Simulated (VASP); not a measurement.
**LiTaF6 (R-3): formation energy of a point defect**

Aim: the formation energy and local structure of a point defect in LiTaF6 (R-3). The start is a computed cell from the Materials Project.

Calculated with VASP 6.6.1; PBEsol; plane waves and PAW (Li, Ta, F), in the first sound run; inputs show where later runs differ.

## (1) The host crystal

The structure is trigonal, space group R-3 (No. 148). Conventional cell: a = 5.169 Å, b = 5.169 Å, c = 13.578 Å, α = 90.00°, β = 90.00°, γ = 120.00°. Nearest to Li lie 6 F at 1.99 Å. Ta has 6 F at 1.91 Å nearest. F has 1 Ta at 1.91 Å and 1 Li at 1.99 Å nearest. Farther neighbours and most contacts between anions are not listed.

Coordinates:

```cif
data_structure
_symmetry_space_group_name_H-M 'R-3:H'
_symmetry_Int_Tables_number 148
_cell_length_a 5.1693
_cell_length_b 5.1693
_cell_length_c 13.5780
_cell_angle_alpha 90.000
_cell_angle_beta 90.000
_cell_angle_gamma 120.000
_cell_volume 314.22
loop_
_atom_site_label
_atom_site_type_symbol
_atom_site_symmetry_multiplicity
_atom_site_Wyckoff_symbol
_atom_site_fract_x
_atom_site_fract_y
_atom_site_fract_z
_atom_site_occupancy
Li1 Li 3 b 0.33333 0.66667 0.16667 1
Ta1 Ta 3 a 0.00000 0.00000 0.00000 1
F1 F 18 f 0.39766 0.39104 0.25201 1
```

## (2) The host at zero pressure

First cell and atoms are relaxed at a raised cutoff, so that later runs start from this functional's own cell.

File INCAR:

```
SYSTEM = LiTaF6
PREC = Accurate
ENCUT = 520
EDIFF = 1E-06
NELM = 120
ISMEAR = 0
SIGMA = 0.05
LREAL = .FALSE.
ALGO = Normal
GGA = PS
NBANDS = 32
LASPH = .TRUE.
LORBIT = 11
LWAVE = .FALSE.
LCHARG = .FALSE.
KPAR = 4
IBRION = 2
NSW = 40
ISIF = 3
EDIFFG = -0.02
POTIM = 0.4
```

File POSCAR:

```
LiTaF6
1.0
    2.5846682000      1.4922589000      4.5260014000
   -2.5846682000      1.4922589000      4.5260014000
    0.0000000000     -2.9845177000      4.5260014000
Li Ta F
1 1 6
Direct
    0.5000000000      0.5000000000      0.5000000000
    1.0000000000      0.0000000000      0.0000000000
    0.6496709700      0.2453906500      0.8609738100
    0.2453906500      0.8609738100      0.6496709700
    0.8609738100      0.6496709700      0.2453906500
    0.3503290300      0.7546093500      0.1390261900
    0.7546093500      0.1390261900      0.3503290300
    0.1390261900      0.3503290300      0.7546093500
```

File KPOINTS:

```
Automatic mesh
0
Gamma
5 5 5
0 0 0
```

Potentials, in the order of the species: Li, Ta and F (PBE family, release 64).

Started as:

```sh
> mpirun -np 4 vasp_std
```

The log of the run:

```text
[banner, memory and clock lines left out]
running    4 mpi-ranks, on    1 nodes
 distrk:  each k-point on    1 cores,    4 groups
 distr:  one band on    1 cores,    1 groups

 POSCAR found type information on POSCAR LiTaF
 POSCAR found :  3 types and       8 ions
|                                                                             |
|               ----> ADVICE to this user running VASP <----                  |
|                                                                             |
|     You enforced a specific xc type in the INCAR file but a different       |
|     [... a line on the potential file left out ...]
|     I HOPE YOU KNOW WHAT YOU ARE DOING!                                     |
|                                                                             |

 LDA part: xc-table for (Slater+PW92), standard interpolation
 POSCAR, INCAR and KPOINTS ok, starting setup
 FFT: planning ... GRIDC
 FFT: planning ... GRID_SOFT
 FFT: planning ... GRID
 WAVECAR not read
 entering main loop
       N       E                     dE             d eps       ncg     rms          rms(c)
DAV:   1     0.313248669683E+03    0.31325E+03   -0.26414E+04  1472   0.140E+03
DAV:   2    -0.422111208950E+02   -0.35546E+03   -0.34365E+03  1928   0.336E+02
DAV:   3    -0.593535391710E+02   -0.17142E+02   -0.17083E+02  1840   0.756E+01
DAV:   4    -0.594939901612E+02   -0.14045E+00   -0.14043E+00  1760   0.783E+00
DAV:   5    -0.594953937375E+02   -0.14036E-02   -0.14035E-02  1832   0.769E-01    0.384E+01
DAV:   6    -0.523491663477E+02    0.71462E+01   -0.21775E+01  1696   0.283E+01    0.155E+01
DAV:   7    -0.521206898221E+02    0.22848E+00   -0.14059E+00  1816   0.690E+00    0.926E+00
DAV:   8    -0.520630760513E+02    0.57614E-01   -0.18965E-01  1744   0.338E+00    0.176E+00
DAV:   9    -0.520470288668E+02    0.16047E-01   -0.41194E-02  1752   0.151E+00    0.972E-01
DAV:  10    -0.520473217057E+02   -0.29284E-03   -0.40333E-03  1808   0.395E-01    0.678E-02
DAV:  11    -0.520475954707E+02   -0.27377E-03   -0.28191E-04  1712   0.119E-01    0.356E-02
DAV:  12    -0.520476420660E+02   -0.46595E-04   -0.11179E-04  1800   0.749E-02    0.370E-02
DAV:  13    -0.520476376533E+02    0.44126E-05   -0.14127E-05  1792   0.282E-02    0.437E-03
DAV:  14    -0.520476384840E+02   -0.83069E-06   -0.22563E-06  1512   0.100E-02
   1 F= -.52047638E+02 E0= -.52047638E+02  d E =-.520476E+02
 curvature:   0.00 expect dE= 0.000E+00 dE for cont linesearch  0.000E+00
 trial: gam= 0.00000 g(F)=  0.326E-02 g(S)=  0.140E-02 ort = 0.000E+00 (trialstep = 0.100E+01)
 search vector abs. value=  0.465E-02
 bond charge predicted
       N       E                     dE             d eps       ncg     rms          rms(c)
DAV:   1    -0.520609915885E+02   -0.13354E-01   -0.11496E+00  1520   0.762E+00    0.880E-01
DAV:   2    -0.520525712981E+02    0.84203E-02   -0.50491E-02  1720   0.150E+00    0.164E-01
DAV:   3    -0.520516152298E+02    0.95607E-03   -0.13341E-03  1712   0.298E-01    0.145E-01
DAV:   4    -0.520514774340E+02    0.13780E-03   -0.46020E-04  1816   0.136E-01    0.875E-02
DAV:   5    -0.520514720146E+02    0.54194E-05   -0.26952E-05  1760   0.348E-02    0.203E-02
DAV:   6    -0.520514715416E+02    0.47298E-06   -0.25119E-06  1472   0.107E-02
   2 F= -.52051472E+02 E0= -.52051472E+02  d E =-.383306E-02
[... from here on, the cycles between the ionic steps are left out ...]
   3 F= -.52053692E+02 E0= -.52053692E+02  d E =-.605358E-02
   4 F= -.52054471E+02 E0= -.52054471E+02  d E =-.683274E-02
   5 F= -.52056242E+02 E0= -.52056242E+02  d E =-.177028E-02
   6 F= -.52056815E+02 E0= -.52056815E+02  d E =-.234395E-02
   7 F= -.52056817E+02 E0= -.52056817E+02  d E =-.234547E-02
   8 F= -.52056816E+02 E0= -.52056816E+02  d E =-.234464E-02
   9 F= -.52056881E+02 E0= -.52056881E+02  d E =-.649314E-04
  10 F= -.52057071E+02 E0= -.52057071E+02  d E =-.254810E-03
  11 F= -.52057436E+02 E0= -.52057436E+02  d E =-.620623E-03
  12 F= -.52058111E+02 E0= -.52058111E+02  d E =-.129497E-02
  13 F= -.52059238E+02 E0= -.52059238E+02  d E =-.242205E-02
  14 F= -.52060685E+02 E0= -.52060685E+02  d E =-.386943E-02
  15 F= -.52060498E+02 E0= -.52060498E+02  d E =-.368240E-02
  16 F= -.52061130E+02 E0= -.52061130E+02  d E =-.431423E-02
  17 F= -.52061309E+02 E0= -.52061309E+02  d E =-.178851E-03
  18 F= -.52061763E+02 E0= -.52061763E+02  d E =-.633289E-03
  19 F= -.52062344E+02 E0= -.52062344E+02  d E =-.121353E-02
  20 F= -.52062232E+02 E0= -.52062232E+02  d E =-.110215E-02
  21 F= -.52062504E+02 E0= -.52062504E+02  d E =-.137405E-02
  22 F= -.52062816E+02 E0= -.52062816E+02  d E =-.312062E-03
  23 F= -.52063604E+02 E0= -.52063604E+02  d E =-.110025E-02
 curvature:  -6.29 expect dE=-0.896E-02 dE for cont linesearch -0.420E-03
 ZBRENT: increasing intervall
 opt :   1.0326  next Energy=   -52.064471 (dE=-0.197E-02)
 bond charge predicted
       N       E                     dE             d eps       ncg     rms          rms(c)
DAV:   1    -0.520697718338E+02   -0.61672E-02   -0.67359E+00  1472   0.185E+01    0.103E+00
DAV:   2    -0.520667459793E+02    0.30259E-02   -0.15186E-01  1648   0.266E+00    0.435E-01
DAV:   3    -0.520650478209E+02    0.16982E-02   -0.23916E-03  1736   0.395E-01    0.176E-01
DAV:   4    -0.520645393458E+02    0.50848E-03   -0.90399E-04  1776   0.225E-01    0.516E-02
DAV:   5    -0.520645199583E+02    0.19387E-04   -0.10751E-04  1704   0.737E-02    0.162E-02
DAV:   6    -0.520645200398E+02   -0.81452E-07   -0.59510E-06  1688   0.178E-02
  24 F= -.52064520E+02 E0= -.52064520E+02  d E =-.201590E-02
 curvature: -12.97 expect dE=-0.146E-02 dE for cont linesearch -0.734E-04
 trial: gam=-0.12215 g(F)=  0.179E-04 g(S)=  0.945E-04 ort = 0.621E-03 (trialstep = 0.289E+00)
 search vector abs. value=  0.980E-03
 reached required accuracy - stopping structural energy minimisation
```

It took 8.5 min on 4 MPI ranks of AMD EPYC 7R43, shared host; peak memory 1.1 GiB; 30 min of CPU time.

Lines that name or quote the potential files are left out of all logs, and their timing lines are given in words.

OUTCAR, selected parts (step 2):

```text
ion  position               nearest neighbor table
   1  0.500  0.500  0.500-   3 1.99   6 1.99   5 1.99   8 1.99   7 1.99   4 1.99
   2  0.000  0.000  0.000-   4 1.91   7 1.91   5 1.91   8 1.91   3 1.91   6 1.91
   3  0.650  0.245  0.861-   2 1.91   1 1.99
   4  0.245  0.861  0.650-   2 1.91   1 1.99
   5  0.861  0.650  0.245-   2 1.91   1 1.99
   6  0.350  0.755  0.139-   2 1.91   1 1.99
   7  0.755  0.139  0.350-   2 1.91   1 1.99
   8  0.139  0.350  0.755-   2 1.91   1 1.99

  LATTYP: Found a trigonal (rhomboedric) cell.
 ALAT       =     5.4214421515
 COS(alpha) =     0.5454204036

 Subroutine GETGRP returns: Found  6 space group operations
 (whereof  6 operations were pure point group operations)

The static configuration has the point symmetry S_6 .

 Found     23 irreducible k-points:

   k-points           NKPTS =     23   k-points in BZ     NKDIM =     23   number of bands    NBANDS=     32

   dimension x,y,z NGX =    40 NGY =   40 NGZ =   40
   dimension x,y,z NGXF=    80 NGYF=   80 NGZF=   80

   ENCUT  =  520.0 eV  38.22 Ry    6.18 a.u.  10.08 10.08 10.08*2*pi/ulx,y,z

   NELECT =      48.0000    total number of electrons

 k-points in reciprocal lattice and weights: Automatic mesh
   0.00000000  0.00000000  0.00000000       0.008
   0.20000000  0.00000000  0.00000000       0.048
   0.40000000  0.00000000 -0.00000000       0.048
   0.20000000  0.20000000  0.00000000       0.048
   0.40000000  0.20000000 -0.00000000       0.048
  -0.40000000 -0.00000000 -0.20000000       0.048
  -0.40000000  0.20000000  0.00000000       0.048
   0.40000000  0.00000000 -0.20000000       0.048
  -0.20000000  0.20000000  0.00000000       0.048
[...]
0.40000000  0.40000000  0.40000000       0.016
  -0.40000000  0.40000000  0.40000000       0.048

 average (electrostatic) potential at core
       1 -27.9931       2 -43.4980       3 -79.7676       4 -79.7676       5 -79.7676
       6 -79.7676       7 -79.7676       8 -79.7676

 E-fermi :  -3.4397

 k-point     1 :       0.0000    0.0000    0.0000
  band No.  band energies     occupation
    ...
     20      -4.1108      2.00000
     21      -4.1108      2.00000
     22      -3.9552      2.00000
     23      -3.7538      2.00000
     24      -3.7538      2.00000
     25       2.6060      0.00000
     26       2.6134      0.00000
     27       2.6134      0.00000
     28       4.7668      0.00000
     29       7.6252      0.00000
    ...

 k-point     2 :       0.2000    0.0000    0.0000
  band No.  band energies     occupation
    ...
     20      -4.1592      2.00000
     21      -4.1532      2.00000
     22      -3.9172      2.00000
     23      -3.7981      2.00000
     24      -3.7774      2.00000
     25       2.6010      0.00000
     26       2.6122      0.00000
     27       2.6398      0.00000
     28       5.2361      0.00000
     29       7.4385      0.00000
    ...

 k-point     3 :       0.4000    0.0000   -0.0000
  band No.  band energies     occupation
    ...
     20      -4.1492      2.00000
     21      -4.1208      2.00000
     22      -3.9891      2.00000
     23      -3.9294      2.00000
     24      -3.8376      2.00000
     25       2.5750      0.00000
     26       2.6066      0.00000
     27       2.6865      0.00000
     28       6.2796      0.00000
     29       7.2682      0.00000
    ...

  Total        0.0969443      0.0969443     -0.0282207      0.0000007     -0.0000000     -0.0000000
  in kB        1.4092370      1.4092370     -0.4102314      0.0000096     -0.0000000     -0.0000000
  external PRESSURE =       0.8027475 kB  Pullay stress =       0.0000000 kB

  energy-cutoff  :      520.00
  volume of cell :      110.22
      direct lattice vectors                 reciprocal lattice vectors
     2.639367281  1.523839423  4.567290513     0.189439342  0.109372856  0.072982730
    -2.639367276  1.523839432  4.567290513    -0.189439342  0.109372856  0.072982730
    -0.000000005 -3.047678753  4.567290512    -0.000000000 -0.218745712  0.072982732

 POSITION                                       TOTAL-FORCE (eV/Angst)
 -----------------------------------------------------------------------------------
      0.00000      0.00000      6.85094        -0.000000     -0.000000      0.000000
     -0.00000      0.00000      0.00000        -0.000000      0.000000      0.000000
      1.11851     -1.18475      8.03033        -0.003324     -0.001735     -0.007954
     -1.58528     -0.37628      8.03033         0.000160      0.003746     -0.007954
      0.46677      1.56103      8.03033         0.003164     -0.002011     -0.007954
     -1.11851      1.18475      5.67154         0.003324      0.001735      0.007954
      1.58528      0.37629      5.67154        -0.000160     -0.003746      0.007954
     -0.46677     -1.56103      5.67154        -0.003164      0.002011      0.007954
 -----------------------------------------------------------------------------------
    total drift:                                0.000000     -0.000000      0.000000

  FREE ENERGIE OF THE ION-ELECTRON SYSTEM (eV)
  ---------------------------------------------------
  free  energy   TOTEN  =       -52.0645200398 eV

  energy  without entropy=      -52.0645200398  energy(sigma->0) =      -52.06452004

 reached required accuracy - stopping structural energy minimisation

 total charge
# of ion       s       p       d       tot
------------------------------------------
    1        0.069   0.149   0.000   0.218
    2        0.654   1.289   3.419   5.363
    3        1.741   4.356   0.000   6.097
    4        1.741   4.356   0.000   6.097
    5        1.741   4.356   0.000   6.097
    6        1.741   4.356   0.000   6.097
    7        1.741   4.356   0.000   6.097
    8        1.741   4.356   0.000   6.097
--------------------------------------------------
tot         11.170  27.575   3.419  42.164

[... 3 further parts left out ...]
```

CONTCAR:

```
LiTaF6
   1.00000000000000
     2.6393672811415629    1.5238394233849462    4.5672905127418586
    -2.6393672760068134    1.5238394322785922    4.5672905127418586
    -0.0000000051347490   -3.0476787526159175    4.5672905124399747
  Li              Ta              F
     1     1     6
Direct
     0.5000000000000000    0.5000000000000000    0.5000000000000000
     0.0000000000000000    0.0000000000000000    0.0000000000000000
     0.6683859876432795    0.2446058329229052    0.8452339764587852
     0.2446058329218849    0.8452339764593058    0.6683859876442093
     0.8452339764598958    0.6683859876428500    0.2446058329223088
     0.3316140123567202    0.7553941670770946    0.1547660235412149
     0.7553941670781151    0.1547660235406945    0.3316140123557909
     0.1547660235401040    0.3316140123571500    0.7553941670776915
```

The gap is read on the k-mesh alone, so it is an upper bound where the band edges lie off the mesh. The PAW data sets were made with PBE, which is usual practice but a small mismatch for other functionals. The data set Ta keeps the semicore shell frozen, which is cheaper and a little less accurate. The run keeps the 6 symmetry operations of its start, so it cannot find a distortion of lower symmetry.

Step by step (22 of 24):

```tsv
step	energy less that of the first step (eV)	largest force (eV/Å)	pressure (GPa)	volume (Å³)
1	0.0000	0.1186	0.47	104.74
2	-0.0038	0.0457	0.61	105.21
3	-0.0061	0.1756	1.10	106.63
4	-0.0068	0.1032	0.94	106.16
5	-0.0086	0.0522	0.46	106.69
6	-0.0092	0.0295	-0.03	107.25
8	-0.0092	0.0278	0.01	107.20
9	-0.0092	0.0279	0.03	107.21
10	-0.0094	0.0262	0.01	107.25
11	-0.0098	0.0247	0.01	107.33
12	-0.0105	0.0235	0.01	107.48
13	-0.0116	0.0237	-0.01	107.78
14	-0.0130	0.0376	-0.05	108.38
15	-0.0129	0.0869	-0.22	109.60
16	-0.0135	0.0565	-0.11	108.92
17	-0.0137	0.0509	-0.07	108.94
19	-0.0147	0.0421	0.29	109.15
20	-0.0146	0.1151	0.74	109.43
21	-0.0149	0.0688	0.47	109.26
22	-0.0152	0.0628	0.44	109.36
23	-0.0160	0.0442	0.33	109.65
24	-0.0169	0.0088	0.08	110.22
```

```tsv
conventional cell, symmetrised	before	after	change
a (Å)	5.169	5.279	+2.1 %
b (Å)	5.169	5.279	+2.1 %
c (Å)	13.578	13.702	+0.9 %
volume (Å³/atom)	13.09	13.78	+5.2 %
```

The atoms that moved most (Å, as changes of fractional coordinates times the final cell):

```tsv
atom	dx	dy	dz	length
F8	0.091	-0.007	-0.010	0.092
F5	-0.091	0.007	0.010	0.092
F6	-0.051	-0.075	-0.010	0.092
F3	0.051	0.075	0.010	0.092
F7	-0.039	0.082	-0.010	0.092
F4	0.039	-0.082	0.010	0.092
```

Final coordinates:

```
Li Ta F
1.0
     2.63937    1.52384    4.56729
    -2.63937    1.52384    4.56729
     0.00000   -3.04768    4.56729
Li Ta F
1 1 6
Direct
  0.50000 0.50000 0.50000
  0.00000 0.00000 0.00000
  0.66839 0.24461 0.84523
  0.24461 0.84523 0.66839
  0.84523 0.66839 0.24461
  0.33161 0.75539 0.15477
  0.75539 0.15477 0.33161
  0.15477 0.33161 0.75539
```

This step gave:

```
electronic cycles                               : 148
electrons                                       : 48
free energy (TOTEN)                             : -52.0645 eV
Fermi energy                                    : -3.440 eV
labelled metallic, from the levels on this mesh : no
gap on the k-mesh                               : 6.329 eV
least direct gap on the k-mesh                  : 6.360 eV
```

The run ended after 24 ionic steps, 0.017 eV below its first step, once forces and stress met EDIFFG = -0.02.

[end of part 1 of 7]

[Lines on the potential files, build, host, timing and source positions are cut from VASP's logs without a mark.]

[Logs are printed without paths, hosts, clocks, repeated set-up lines and the standing remarks that a program may print on its own settings, such as how far it seeks lower states.]

[Hosts, paths, dates, database ids (printed as entryN), source tags and the programs' standing remarks are cut or masked in the printed files.]

[In band tables of VASP the shares of atoms and orbitals are scaled to a sum of 1 inside the atoms' spheres.]

[Runs that stopped without an error message from VASP are left out.]
